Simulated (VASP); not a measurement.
# SrTl (Pmmm) in VASP: notebook

Runs on SrTl. Level: PBEsol. Tasks: single point.

All numbers are computed with VASP 6.6.1; they aren't measurements. Logs are shortened: lines on timing, memory, paths and dates and some standing lists are left out, and cuts for length are marked.

## (1) The cell of the first run

The structure is orthorhombic, space group Pmmm (No. 47). The conventional cell has a = 3.972 Å, b = 4.032 Å, c = 4.092 Å, α = 90.00°, β = 90.00°, γ = 90.00°. Within 4.6 Å of Sr (site symmetry mmm) lie 8 Tl at 3.49 Å and 6 Sr at 3.97 to 4.09 Å. Tl (site symmetry mmm) has 8 Sr at 3.49 Å and 6 Tl at 3.97 to 4.09 Å within 4.6 Å.

## (2) Single point, PBEsol (strain +0.0150 x Voigt [1, -1, 0, 0, 0, 0])

File INCAR:

```
PREC = Accurate ; ENCUT = 520
EDIFF = 1E-7 ; ISMEAR = 0
SIGMA = 0.15 ; LREAL = False
LASPH = True ; NELM = 80
ALGO = Fast ; ISIF = 2
LWAVE = False ; LCHARG = False
GGA = PS ; NBANDS = 18
```

File KPOINTS:

```
Automatic mesh
0
Gamma
  12 12 12
```

File POSCAR:

```
SrTl
1.0
    4.0924800000      0.0000000000      0.0000000000
    0.0000000000      3.9715200000      0.0000000000
    0.0000000000      0.0000000000      4.0320000000
Sr Tl
1 1
Direct
    0.0000000000      0.0000000000      0.0000000000
    0.5000000000      0.5000000000      0.5000000000
```

Potentials or basis: VASP PAW PBE potentials, release 64 (Sr_sv, Tl_d).

The run is started by

```sh
cat potpaw_PBE.64/Sr_sv/POTCAR potpaw_PBE.64/Tl_d/POTCAR > POTCAR
mpirun -np 1 vasp_std > vasp.out
```

OUTCAR:

```text
PREC = Accurate
   ENCUT = 520
   EDIFF = 1E-7
   ISMEAR = 0
   LREAL = False
   LASPH = True
   NELM = 80
   ISIF = 2
   GGA = PS

 ion  position               nearest neighbor table
   1  0.000  0.000  0.000-   2 3.49   2 3.49   2 3.49   2 3.49   2 3.49   2 3.49   2 3.49   2 3.49

   2  0.500  0.500  0.500-   1 3.49   1 3.49   1 3.49   1 3.49   1 3.49   1 3.49   1 3.49   1 3.49

  LATTYP: Found a simple orthorhombic cell.
 ALAT       =     3.9715200000
 B/A-ratio  =     1.0152284264
 C/A-ratio  =     1.0304568528

  Lattice vectors:

 A1 = (   0.0000000000,   3.9715200000,   0.0000000000)
 A2 = (   0.0000000000,   0.0000000000,   4.0320000000)
 A3 = (   4.0924800000,   0.0000000000,   0.0000000000)

Analysis of symmetry for initial positions (statically):
=====================================================================
 Subroutine PRICEL returns:
 Original cell was already a primitive cell.

 Routine SETGRP: Setting up the symmetry group for a
 simple orthorhombic supercell.

 Subroutine GETGRP returns: Found  8 space group operations
 (whereof  8 operations were pure point group operations)
 out of a pool of  8 trial point group operations.

The static configuration has the point symmetry D_2h.

Analysis of symmetry for dynamics (positions and initial velocities):
=====================================================================
 Subroutine PRICEL returns:
 Original cell was already a primitive cell.

 Routine SETGRP: Setting up the symmetry group for a
 simple orthorhombic supercell.

 Subroutine GETGRP returns: Found  8 space group operations
 (whereof  8 operations were pure point group operations)
 out of a pool of  8 trial point group operations.

The dynamic configuration has the point symmetry D_2h.

 Subroutine INISYM returns: Found  8 space group operations
 (whereof  8 operations are pure point group operations),
 and found     1 'primitive' translations

----------------------------------------------------------------------------------------

                                     Primitive cell

  volume of cell :      65.5336

  direct lattice vectors                    reciprocal lattice vectors
     4.092480000  0.000000000  0.000000000     0.244350614  0.000000000  0.000000000
     0.000000000  3.971520000  0.000000000     0.000000000  0.251792764  0.000000000
     0.000000000  0.000000000  4.032000000     0.000000000  0.000000000  0.248015873

[... 81 lines left out ...]
   ENCUT  =  520.0 eV  38.22 Ry    6.18 a.u.   7.61  7.38  7.50*2*pi/ulx,y,z
   NELM   =     80;   NELMIN=  2; NELMDL= -5     # of ELM steps
   EDIFF  = 0.1E-06   stopping-criterion for ELM
   LREAL  =      F    real-space projection
   EDIFFG = 0.1E-05   stopping-criterion for IOM
   NSW    =      0    number of steps for IOM
   IBRION =     -1    ionic relax: 0-MD 1-quasi-New 2-CG
   NFREE  =      0    steps in history (QN), initial steepest desc. (CG)
   ISIF   =      2    stress and relaxation
   ISYM   =      2    0-nonsym 1-usesym 2-fastsym
   POTIM  = 0.5000    time-step for ionic-motion
   TEBEG  =    0.0;   TEEND  =   0.0 temperature during run
   PSTRESS=    0.0 pullay stress
   NELECT =      23.0000    total number of electrons
   NUPDOWN=      -1.0000    fix difference up-down
   EMIN   =  10.00;   EMAX   =-10.00  energy-range for DOS
   EFERMI =   0.00;   METHOD = LEGACY
   ISMEAR =     0;   SIGMA  =   0.15  broadening in eV -4-tet -1-fermi 0-gaus
   EFERMI_NEDOS =   21; number of points for ismear=-14 and -15
   IALGO  =     68    algorithm
   IMIX   =      4    mixing-type and parameters
     AMIX     =   0.40;   BMIX     =  1.00
     AMIX_MAG =   1.60;   BMIX_MAG =  1.00
  volume/ion in A,a.u.               =      32.77       221.12
  Fermi-wavevector in a.u.,A,eV,Ry     =   1.154772  2.182202 18.143340  1.333498
  Thomas-Fermi vector in A             =   2.291406
   LORBIT       =      0    0 simple, 1 ext, 2 COOP (PROOUT), +10 PAW based schemes
   GGA     = PS    functional components
   LHFCALC =     F    Hartree Fock is set to
   AEXX    =    0.0000 exact exchange contribution
   IVDW    =     0    specifies the selected vdW correction
   LEPSILON=     F    determine dielectric tensor
   LRPA    =     F    only Hartree local field effects (RPA)
 non-spin polarized calculation
 RMM-DIIS sequential band-by-band and
 Gauss-broadening in eV      SIGMA  =   0.15
  energy-cutoff  :      520.00
  volume of cell :       65.53
 maximum number of plane-waves:      1792
   NGX = 15   NGY = 15   NGZ = 15

 number of electron      23.0000002 magnetization

 Free energy of the ion-electron system (eV)
  ---------------------------------------------------
  ext. energy  EPLUGINS =         0.00000000
  ---------------------------------------------------
  free energy    TOTEN  =        -5.41445280 eV

  energy without entropy =       -5.39780527  energy(sigma->0) =       -5.40612903

 E-fermi :   4.3193     XC(G=0):  -9.4524

 val. band max:        4.3141997224   @ k =   0.2500   0.2500   0.2500
 cond. band min:       4.3194980419   @ k =   0.0000   0.3333   0.2500
 fundamental gap:      0.0052983195
 Fermi energy:         4.3193043025

 k-point     1 :       0.0000    0.0000    0.0000
  band No.  band energies     occupation
      1     -31.3975      2.00000
      2     -13.3773      2.00000
      3     -13.3676      2.00000
      4     -13.3576      2.00000
      5      -7.1132      2.00000
      6      -7.0975      2.00000
[... 481 lines left out ...]
      5      -7.0698      2.00000
      6      -7.0141      2.00000
[... 10 lines left out ...]
     17       9.1990      0.00000
     18      11.1410      0.00000

 [... further k-points ...]

------------------------ aborting loop because EDIFF is reached ----------------------------------------

  FORCE on cell =-STRESS in cart. coord.  units (eV):
  Direction    XX          YY          ZZ          XY          YZ          ZX
  --------------------------------------------------------------------------------------
  -------------------------------------------------------------------------------------
  Total       -0.1945621     -0.0128896     -0.1328495      0.0000000      0.0000000      0.0000000
  in kB       -4.7566904     -0.3151277     -3.2479299      0.0000000      0.0000000      0.0000000
  external PRESSURE =      -2.7732493 kB  Pullay stress =       0.0000000 kB

 VOLUME and BASIS-vectors are now :
 -----------------------------------------------------------------------------
  energy-cutoff  :      520.00
  volume of cell :       65.53
      direct lattice vectors                 reciprocal lattice vectors
     4.092480000  0.000000000  0.000000000     0.244350614  0.000000000  0.000000000
     0.000000000  3.971520000  0.000000000     0.000000000  0.251792764  0.000000000
     0.000000000  0.000000000  4.032000000     0.000000000  0.000000000  0.248015873

 POSITION                                       TOTAL-FORCE (eV/Angst)
 -----------------------------------------------------------------------------------
      0.00000      0.00000      0.00000         0.000000      0.000000      0.000000
      2.04624      1.98576      2.01600         0.000000      0.000000      0.000000
 -----------------------------------------------------------------------------------
    total drift:                                0.000000      0.000000      0.000000

  FREE ENERGIE OF THE ION-ELECTRON SYSTEM (eV)
  ---------------------------------------------------
  free  energy   TOTEN  =        -5.4144528028 eV

  energy  without entropy=       -5.3978052666  energy(sigma->0) =       -5.40612903
```

stdout:

```text
POSCAR found type information on POSCAR SrTl
 POSCAR found :  2 types and       2 ions
 scaLAPACK will be used
[... 45 lines left out ...]
 num prob  num prob  num prob  num prob  num prob  num prob  num prob  num prob  num prob  num prob  num prob  num prob  num prob WARNING in EDDRMM: call to ZHEGV failed, returncode =   8  4     10
 num prob  num prob  num prob  num prob  num prob  num prob  num prob  num prob  num prob  num prob  num prob  num prob  num prob  num prob  num prob  num prob  num prob  num prob  num prob  num prob  num prob  num prob  num prob  num prob WARNING in EDDRMM: call to ZHEGV failed, returncode =   6  3     13
 num prob  num prob  num prob  num prob  num prob  num prob  num prob  num prob WARNING in EDDRMM: call to ZHEGV failed, returncode =   6  3      5
 num prob RMM:  17    -0.541445280284E+01   -0.51139E-07   -0.57857E-07 12255   0.264E-03
```

Wall time 2.9 min (1 thread of Intel Xeon 6975P-C (Granite Rapids), shared host); peak memory 0.5 GiB.

Results:

- Free energy: -5.4145 eV
- Pressure: -0.3 GPa
- Band gap on the k mesh: zero (an odd number of electrons rules out a gap without spin polarisation)

Stress tensor (GPa, compression positive):
```
-0.48  0.00  0.00
 0.00 -0.03  0.00
 0.00  0.00 -0.32
```

Caveat: the cell differs from its parent crystal (strain +0.0150 x Voigt [1, -1, 0, 0, 0, 0]); the PAW data sets were made with another functional, which shifts forces and pressure a little; spin-orbit coupling is left out, which moves the levels of the heavy elements.

## (3) Single point, PBEsol (strain -0.0100 x Voigt [1, -1, 0, 0, 0, 0])

File INCAR:

```
SYSTEM = SrTl
PREC = Accurate ; ENCUT = 520
EDIFF = 1E-6 ; ISMEAR = 0
SIGMA = 0.15 ; LREAL = .FALSE.
LASPH = .TRUE. ; NELM = 100
ALGO = Fast ; ISIF = 2
LWAVE = .FALSE. ; LCHARG = .FALSE.
GGA = PS ; NBANDS = 18
```

File KPOINTS:

```
Automatic mesh
0
G
  12 12 12
  0 0 0
```

File POSCAR:

```
SrTl
1.0
    3.9916800000      0.0000000000      0.0000000000
    0.0000000000      4.0723200000      0.0000000000
    0.0000000000      0.0000000000      4.0320000000
Sr Tl
1 1
Direct
    0.0000000000      0.0000000000      0.0000000000
    0.5000000000      0.5000000000      0.5000000000
```

Potentials or basis: VASP PAW PBE potentials, release 64 (Sr_sv, Tl_d).

The run is started by

```sh
cat potpaw_PBE.64/Sr_sv/POTCAR potpaw_PBE.64/Tl_d/POTCAR > POTCAR
mpirun -np 1 vasp_std > vasp.out
```

Run time: 2.4 min. Hardware: 1 thread of Intel Xeon 6975P-C (Granite Rapids), shared host; peak memory 0.51 GiB.

It converged, with:

```yaml
Free_energy: -5.4152 eV
Pressure: -0.3 GPa
Band_gap_on_the_k_mesh: zero (an odd number of electrons rules out a gap without spin polarisation)
```

Stress tensor (GPa, compression positive):
```
-0.13  0.00  0.00
 0.00 -0.43  0.00
 0.00  0.00 -0.31
```

Levels at points of the mesh, in eV from the Fermi level:
```csv
k point,band 8,band 9,band 10,band 11,band 12,band 13,band 14,band 15
"(0.00, 0.00, 0.00)",-11.31,-11.30,-7.91,1.21,1.23,2.73,2.88,3.04
"(0.50, 0.00, 0.00)",-11.30,-11.26,-6.34,-2.98,1.49,1.62,1.63,5.04
"(0.00, 0.50, 0.00)",-11.29,-11.27,-6.44,-3.02,1.57,1.59,1.73,5.12
"(0.50, 0.50, 0.00)",-11.35,-11.18,-5.98,-0.87,-0.79,0.94,3.68,3.76
"(0.00, 0.00, 0.50)",-11.30,-11.27,-6.39,-3.00,1.47,1.59,1.75,5.08
"(0.50, 0.00, 0.50)",-11.34,-11.17,-5.93,-0.83,-0.79,0.99,3.62,3.67
"(0.00, 0.50, 0.50)",-11.35,-11.18,-6.03,-0.88,-0.83,0.89,3.78,3.82
"(0.50, 0.50, 0.50)",-11.18,-11.17,-4.70,-1.46,-1.46,-1.45,4.34,4.36
```

Caveat: the cell differs from its parent crystal (strain -0.0100 x Voigt [1, -1, 0, 0, 0, 0]); the PAW data sets were made with another functional, which shifts forces and pressure a little; spin-orbit coupling is left out, which moves the levels of the heavy elements.
